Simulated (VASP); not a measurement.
## MnAu2: convergence with the precision settings and SCF solver

How sensitive are energy, pressure and forces of MnAu2 to the precision settings and SCF solver? The atoms are off their equilibrium sites, so that forces can be compared too. The series runs use PBEsol. The precision settings tried: PREC = Low; PREC = Medium; PREC = Normal; PREC = Single; PREC = Accurate; LREAL = Auto; ADDGRID = .TRUE.; LASPH = .FALSE.. The SCF solver tried: ALGO = Normal; ALGO = Fast; ALGO = VeryFast; ALGO = All; ALGO = Damped; AMIX = 0.1, BMIX = 0.01; AMIX = 0.8; IMIX = 1, AMIX = 0.2. The atoms of the start are displaced at random from the sites of a I4/mmm cell.

Program: VASP 6.6.1. Level of theory: PBEsol, spin-polarised from a ferromagnetic start (one magnetic atom a cell); plane waves and PAW (Mn_pv, Au). Results are calculated unless marked as measured.

Most raw output is cut from this account.

### 1. Set-up

It takes space group P1 (No. 1, triclinic). Conventional cell: a = 3.388 Å, b = 3.388 Å, c = 4.990 Å, α = 109.84°, β = 109.84°, γ = 90.00°. Nearest to Mn lie 10 Au at 2.70 to 3.02 Å. Au has 5 Mn at 2.70 to 3.02 Å and 5 Au at 2.77 to 2.93 Å nearest. Nearest to Au lie 5 Au at 2.77 to 2.93 Å and 5 Mn at 2.78 to 2.96 Å. Farther neighbours are not listed.

### 2. Precision settings: PREC = Low

PREC sets the FFT grids, and LREAL, ADDGRID and LASPH trade speed for accuracy. PBEsol restores the gradient expansion of exchange and is tuned for the cells of solids.

The input, INCAR:

```
SYSTEM = MnAu2
PREC = Low
ENCUT = 400
EDIFF = 1E-06
NELM = 100
ISMEAR = -1
SIGMA = 0.05
LREAL = .FALSE.
ALGO = Normal
GGA = PS
NBANDS = 28
ISPIN = 2
MAGMOM = 4 0 0
LASPH = .TRUE.
LMAXMIX = 4
LORBIT = 11
LWAVE = .FALSE.
LCHARG = .FALSE.
KPAR = 4
ISIF = 2
```

The input, POSCAR:

```
MnAu2
1.0
    0.0000000000     -3.3882358368      0.0000000000
   -3.3882358368      0.0000000000      0.0000000000
    1.6941179184     -1.6941179184     -4.3776572986
Mn Au
1 2
Direct
   -0.0003320000     -0.0004270000     -0.0047280000
    0.6400600000      0.3357150000      0.6859990000
    0.3365730000      0.6600160000      0.3185210000
```

The input, KPOINTS:

```
Automatic mesh
0
Gamma
6 6 5
0 0 0
```

Potentials, in the order of the species: Mn_pv and Au (PBE family, release 64).

The run is started by

```sh
mpirun -np 4 vasp_std
```

It took 14 s on 4 MPI ranks of Intel Xeon 6975P-C (Granite Rapids), shared host; peak memory 0.78 GiB; 49 s of CPU time.

The cell holds one magnetic atom, so no antiferromagnetic order fits into it. The k-mesh is coarse for a metal. The PAW data sets were made with PBE, which is usual practice but a small mismatch for other functionals.

Numbers from this step:

* electronic steps: 13
* electrons: 35
* bands: 28
* irreducible k points: 92
* symmetry operations: 1
* free energy (TOTEN): -17.67 eV
* energy at zero smearing: -17.67 eV
* Fermi energy: 8.564 eV
* pressure: -6.275 GPa
* moment of the cell, from the last line of the log: 4.09 μB
* metallic: yes

Spin moment in the PAW sphere by atom:

| atom | spin moment in the PAW sphere (μB) |
| --- | --- |
| Mn1 | 3.87 |
| Au2 | 0.05 |
| Au3 | 0.04 |

The series starts at -5.8887 eV an atom and -6.27 GPa, after 13 cycles in 14 s.

### 3. Precision settings: PREC = Medium

INCAR: that of step 2 with these lines changed.

```diff
@@ -1,3 +1,3 @@
 SYSTEM = MnAu2
-PREC = Low
+PREC = Medium
 ENCUT = 400
```

POSCAR is that of step 2.

KPOINTS is that of step 2.

The run is started by

```sh
mpirun -np 4 vasp_std
```

Run time: 14 s. Hardware: 4 MPI ranks; peak memory 0.83 GiB.

Against the first of the series the energy moves by +0.06 meV an atom and the pressure by +0.11 GPa, after 13 cycles in 14 s.

### 4. Precision settings: PREC = Normal

INCAR: that of step 3 with these lines changed.

```diff
@@ -1,3 +1,3 @@
 SYSTEM = MnAu2
-PREC = Medium
+PREC = Normal
 ENCUT = 400
```

POSCAR is that of step 3.

KPOINTS is that of step 3.

The run is started by

```sh
mpirun -np 4 vasp_std
```

The job ended after 15 s (4 MPI ranks; peak memory 0.83 GiB; 54 s of CPU time).

Against the first of the series the energy moves by +0.20 meV an atom and the pressure by +0.09 GPa, after 13 cycles in 15 s.

### 5. Precision settings: PREC = Single

INCAR: that of step 4 with these lines changed.

```diff
@@ -1,3 +1,3 @@
 SYSTEM = MnAu2
-PREC = Normal
+PREC = Single
 ENCUT = 400
```

POSCAR is that of step 4.

KPOINTS is that of step 4.

The run is started by

```sh
mpirun -np 4 vasp_std
```

Run time: 17 s. Hardware: 4 MPI ranks; peak memory 0.81 GiB.

Against the first of the series the energy moves by -0.16 meV an atom and the pressure by +0.10 GPa, after 13 cycles in 17 s.

### 6. Precision settings: PREC = Accurate

INCAR: that of step 5 with these lines changed.

```diff
@@ -1,3 +1,3 @@
 SYSTEM = MnAu2
-PREC = Single
+PREC = Accurate
 ENCUT = 400
```

POSCAR is that of step 5.

KPOINTS is that of step 5.

The run is started by

```sh
mpirun -np 4 vasp_std
```

Run time: 21 s. Hardware: 4 MPI ranks; peak memory 0.98 GiB.

Against the first of the series the energy moves by +0.20 meV an atom and the pressure by +0.09 GPa, after 13 cycles in 21 s.

### 7. Precision settings: LREAL = Auto

INCAR: that of step 6 with these lines changed.

```diff
@@ -7,3 +7,3 @@
 SIGMA = 0.05
-LREAL = .FALSE.
+LREAL = Auto
 ALGO = Normal
```

POSCAR is that of step 6.

KPOINTS is that of step 6.

The run is started by

```sh
mpirun -np 4 vasp_std
```

The job ended after 53 s (4 MPI ranks; peak memory 0.88 GiB; 3.2 min of CPU time).

Against PREC = Accurate, on which this run builds, the energy moves by -0.51 meV an atom and the pressure by -0.01 GPa, after 13 cycles in 53 s.

### 8. Precision settings: ADDGRID on

INCAR: that of step 7 with these lines changed.

```diff
@@ -7,3 +7,3 @@
 SIGMA = 0.05
-LREAL = Auto
+LREAL = .FALSE.
 ALGO = Normal
@@ -20 +20,2 @@
 ISIF = 2
+ADDGRID = .TRUE.
```

POSCAR is that of step 7.

KPOINTS is that of step 7.

The run is started by

```sh
mpirun -np 4 vasp_std
```

Wall time 35 s (4 MPI ranks); peak memory 1.3 GiB; 2.1 min of CPU time.

Against PREC = Accurate, on which this run builds, the energy stays within 0.01 meV an atom and the pressure within 0.01 GPa, after 13 cycles in 35 s.

### 9. Precision settings: LASPH off

INCAR: that of step 8 with these lines changed.

```diff
@@ -13,3 +13,3 @@
 MAGMOM = 4 0 0
-LASPH = .TRUE.
+LASPH = .FALSE.
 LMAXMIX = 4
@@ -20,2 +20 @@
 ISIF = 2
-ADDGRID = .TRUE.
```

POSCAR is that of step 8.

KPOINTS is that of step 8.

The run is started by

```sh
mpirun -np 4 vasp_std
```

Run time: 19 s. Hardware: 4 MPI ranks; peak memory 0.99 GiB; 68 s of CPU time.

Against PREC = Accurate, on which this run builds, the energy moves by +0.60 meV an atom and the pressure by +0.01 GPa, after 13 cycles in 19 s.

### 10. The precision settings series as a table

This step: convergence of PBEsol results with the precision; plane waves and PAW (VASP 6.6.1).

Derived from the runs above.

Differences are taken from the run with PREC = Normal. Results of the series, by row:

| setting | status | energy less the reference (meV/atom) | pressure (GPa) | largest force difference (meV/Å) | moment (μB) | SCF cycles | wall time (s) |
| --- | --- | --- | --- | --- | --- | --- | --- |
| PREC = Low | converged | -0.1955 | -6.275 | 22.09 | 4.09 | 13 | 13.6 |
| PREC = Medium | converged | -0.1358 | -6.164 | 7.887 | 4.09 | 13 | 14.2 |
| PREC = Normal | converged | 0 | -6.187 | 0 | 4.09 | 13 | 14.8 |
| PREC = Single | converged | -0.353 | -6.176 | 9.18 | 4.09 | 13 | 17.2 |
| PREC = Accurate | converged | -1.47e-4 | -6.184 | 1.278 | 4.09 | 13 | 21 |
| LREAL = Auto | converged | -0.5149 | -6.191 | 1.646 | 4.09 | 13 | 53 |
| ADDGRID = .TRUE. | converged | 0.002 | -6.186 | 0.888 | 4.09 | 13 | 35 |
| LASPH = .FALSE. | converged | 0.6003 | -6.171 | 2.286 | 4.09 | 13 | 18.8 |

### 11. SCF solver: ALGO = Normal

This step: PBEsol, spin-polarised from a ferromagnetic start (one magnetic atom a cell); plane waves and PAW (Mn_pv, Au) (VASP 6.6.1).

All solvers should reach one answer; they differ in cycles and robustness.

INCAR: that of step 9 with these lines changed.

```diff
@@ -13,3 +13,3 @@
 MAGMOM = 4 0 0
-LASPH = .FALSE.
+LASPH = .TRUE.
 LMAXMIX = 4
```

POSCAR is that of step 9.

KPOINTS is that of step 9.

The run is started by

```sh
mpirun -np 4 vasp_std
```

It took 18 s on 4 MPI ranks; peak memory 1 GiB.

Numbers from this step:

```
energy at zero smearing : -17.67 eV
pressure                : -6.184 GPa
```

The series starts at -5.8885 eV an atom and -6.18 GPa, after 13 cycles in 18 s.

### 12. SCF solver: ALGO = Fast

INCAR: that of step 11 with these lines changed.

```diff
@@ -8,3 +8,3 @@
 LREAL = .FALSE.
-ALGO = Normal
+ALGO = Fast
 GGA = PS
```

POSCAR is that of step 11.

KPOINTS is that of step 11.

The run is started by

```sh
mpirun -np 4 vasp_std
```

Elapsed: 24 s, on 4 MPI ranks; peak memory 0.99 GiB.

Against the first of the series the energy stays within 0.01 meV an atom; the pressure moves by +0.13 GPa, after 15 cycles in 24 s.

### 13. SCF solver: ALGO = VeryFast

INCAR: that of step 12 with these lines changed.

```diff
@@ -8,3 +8,3 @@
 LREAL = .FALSE.
-ALGO = Fast
+ALGO = VeryFast
 GGA = PS
```

POSCAR is that of step 12.

KPOINTS is that of step 12.

The run is started by

```sh
mpirun -np 4 vasp_std
```

It took 31 s on 4 MPI ranks; peak memory 0.97 GiB; 1.9 min of CPU time.

Against the first of the series the energy stays within 0.01 meV an atom; the pressure moves by +0.10 GPa, after 21 cycles in 31 s.

### 14. SCF solver: ALGO = All

INCAR: that of step 13 with these lines changed.

```diff
@@ -8,3 +8,3 @@
 LREAL = .FALSE.
-ALGO = VeryFast
+ALGO = All
 GGA = PS
```

POSCAR is that of step 13.

KPOINTS is that of step 13.

The run is started by

```sh
mpirun -np 4 vasp_std
```

It took 27 s on 4 MPI ranks; peak memory 1.6 GiB; 98 s of CPU time.

Against the first of the series the energy stays within 0.01 meV an atom; the pressure moves by +0.11 GPa, after 18 cycles in 27 s.

### 15. SCF solver: ALGO = Damped

INCAR: that of step 14 with these lines changed.

```diff
@@ -8,3 +8,3 @@
 LREAL = .FALSE.
-ALGO = All
+ALGO = Damped
 GGA = PS
```

POSCAR is that of step 14.

KPOINTS is that of step 14.

The run is started by

```sh
mpirun -np 4 vasp_std
```

The job ended after 28 s (4 MPI ranks; peak memory 1.6 GiB).

Against the first of the series the energy stays within 0.01 meV an atom; the pressure moves by +0.13 GPa, after 23 cycles in 28 s.

### 16. SCF solver: AMIX = 0.1, BMIX = 0.01

INCAR: that of step 15 with these lines changed.

```diff
@@ -8,3 +8,3 @@
 LREAL = .FALSE.
-ALGO = Damped
+ALGO = Normal
 GGA = PS
@@ -20 +20,3 @@
 ISIF = 2
+AMIX = 0.1
+BMIX = 0.01
```

POSCAR is that of step 15.

KPOINTS is that of step 15.

The run is started by

```sh
mpirun -np 4 vasp_std
```

Wall time 24 s (4 MPI ranks); peak memory 0.98 GiB; 87 s of CPU time.

Against the first of the series the energy stays within 0.01 meV an atom; the pressure moves by +0.08 GPa, after 16 cycles in 24 s.

### 17. SCF solver: AMIX = 0.8

INCAR: that of step 16 with these lines changed.

```diff
@@ -20,3 +20,2 @@
 ISIF = 2
-AMIX = 0.1
-BMIX = 0.01
+AMIX = 0.8
```

POSCAR is that of step 16.

KPOINTS is that of step 16.

The run is started by

```sh
mpirun -np 4 vasp_std
```

The job ended after 26 s (4 MPI ranks; peak memory 1 GiB; 94 s of CPU time).

Against the first of the series the energy stays within 0.01 meV an atom; the pressure moves by +0.11 GPa, after 19 cycles in 26 s.

### 18. SCF solver: IMIX = 1, AMIX = 0.2

INCAR: that of step 17 with these lines changed.

```diff
@@ -20,2 +20,3 @@
 ISIF = 2
-AMIX = 0.8
+IMIX = 1
+AMIX = 0.2
```

POSCAR is that of step 17.

KPOINTS is that of step 17.

The run is started by

```sh
mpirun -np 4 vasp_std
```

Run time: 41 s. Hardware: 4 MPI ranks; peak memory 0.97 GiB.

Against the first of the series the energy stays within 0.01 meV an atom; the pressure moves by +0.20 GPa, after 30 cycles in 41 s.

### 19. The SCF solver series as a table

This step: convergence of PBEsol results with the solver; plane waves and PAW (VASP 6.6.1).

This step runs nothing: it gathers the runs above.

Differences are taken from the run with ALGO = Normal. Results of the series, by row:

| setting | status | energy less the reference (meV/atom) | pressure (GPa) | largest force difference (meV/Å) | moment (μB) | SCF cycles | wall time (s) |
| --- | --- | --- | --- | --- | --- | --- | --- |
| ALGO = Normal | converged | 0 | -6.184 | 0 | 4.09 | 13 | 18.4 |
| ALGO = Fast | converged | -0.001247 | -6.05 | 1.254 | 4.09 | 15 | 24 |
| ALGO = VeryFast | converged | -0.00132 | -6.086 | 0.592 | 4.09 | 21 | 31 |
| ALGO = All | converged | -0.001277 | -6.071 | 1.455 | 4.09 | 18 | 27 |
| ALGO = Damped | converged | -0.001 | -6.057 | 0.782 | 4.09 | 23 | 28 |
| AMIX = 0.1, BMIX = 0.01 | converged | -6.53e-4 | -6.101 | 0.183 | 4.09 | 16 | 24 |
| AMIX = 0.8 | converged | -0.001323 | -6.07 | 1.011 | 4.09 | 19 | 26 |
| IMIX = 1, AMIX = 0.2 | converged | -0.001687 | -5.981 | 0.775 | 4.09 | 30 | 41 |

### 20. Outcome

| Item | Value |
| --- | --- |
| spread of the pressure over the precision settings | 0.111 GPa |
| spread of the energy over the precision settings | 1.12 meV/atom |
| fewest SCF cycles | ALGO = Normal (13) |
| most SCF cycles among converged runs | IMIX = 1, AMIX = 0.2 (30) |
| spread of the pressure over the SCF solver | 0.203 GPa |
| spread of the energy over the SCF solver | 0.00169 meV/atom |

Among the precision settings, LASPH = .FALSE. moves the energy most against PREC = Accurate (+0.6 meV an atom), and PREC = Low the pressure (-0.09 GPa). The fastest converged run is PREC = Low, at 14 s against 21 s; on a shared host such times are rough. LREAL = Auto is slower here: projection in real space pays only in large cells. All SCF solvers that converged agree within 0.05 meV an atom. No setting beats the 18 s of ALGO = Normal by a fifth or more; the slowest converged run is IMIX = 1, AMIX = 0.2, at 41 s. On a shared host such times are rough. Yet the pressure of IMIX = 1, AMIX = 0.2 is +0.20 GPa off: EDIFF tests the energy, which is second order in the error of the density, while the stress is first order.

[Lines on the potential files, build, host, timing and source positions are cut from VASP's logs without a mark.]

[Logs are printed without paths, hosts, clocks, repeated set-up lines and the standing remarks that a program may print on its own settings, such as how far it seeks lower states.]

[Hosts, paths, dates, database ids (printed as entryN), source tags and the programs' standing remarks are cut or masked in the printed files.]

[A measured line is paired with the nearest computed mode of its activity, which favours agreement.]

[In band tables of VASP the shares of atoms and orbitals are scaled to a sum of 1 inside the atoms' spheres.]
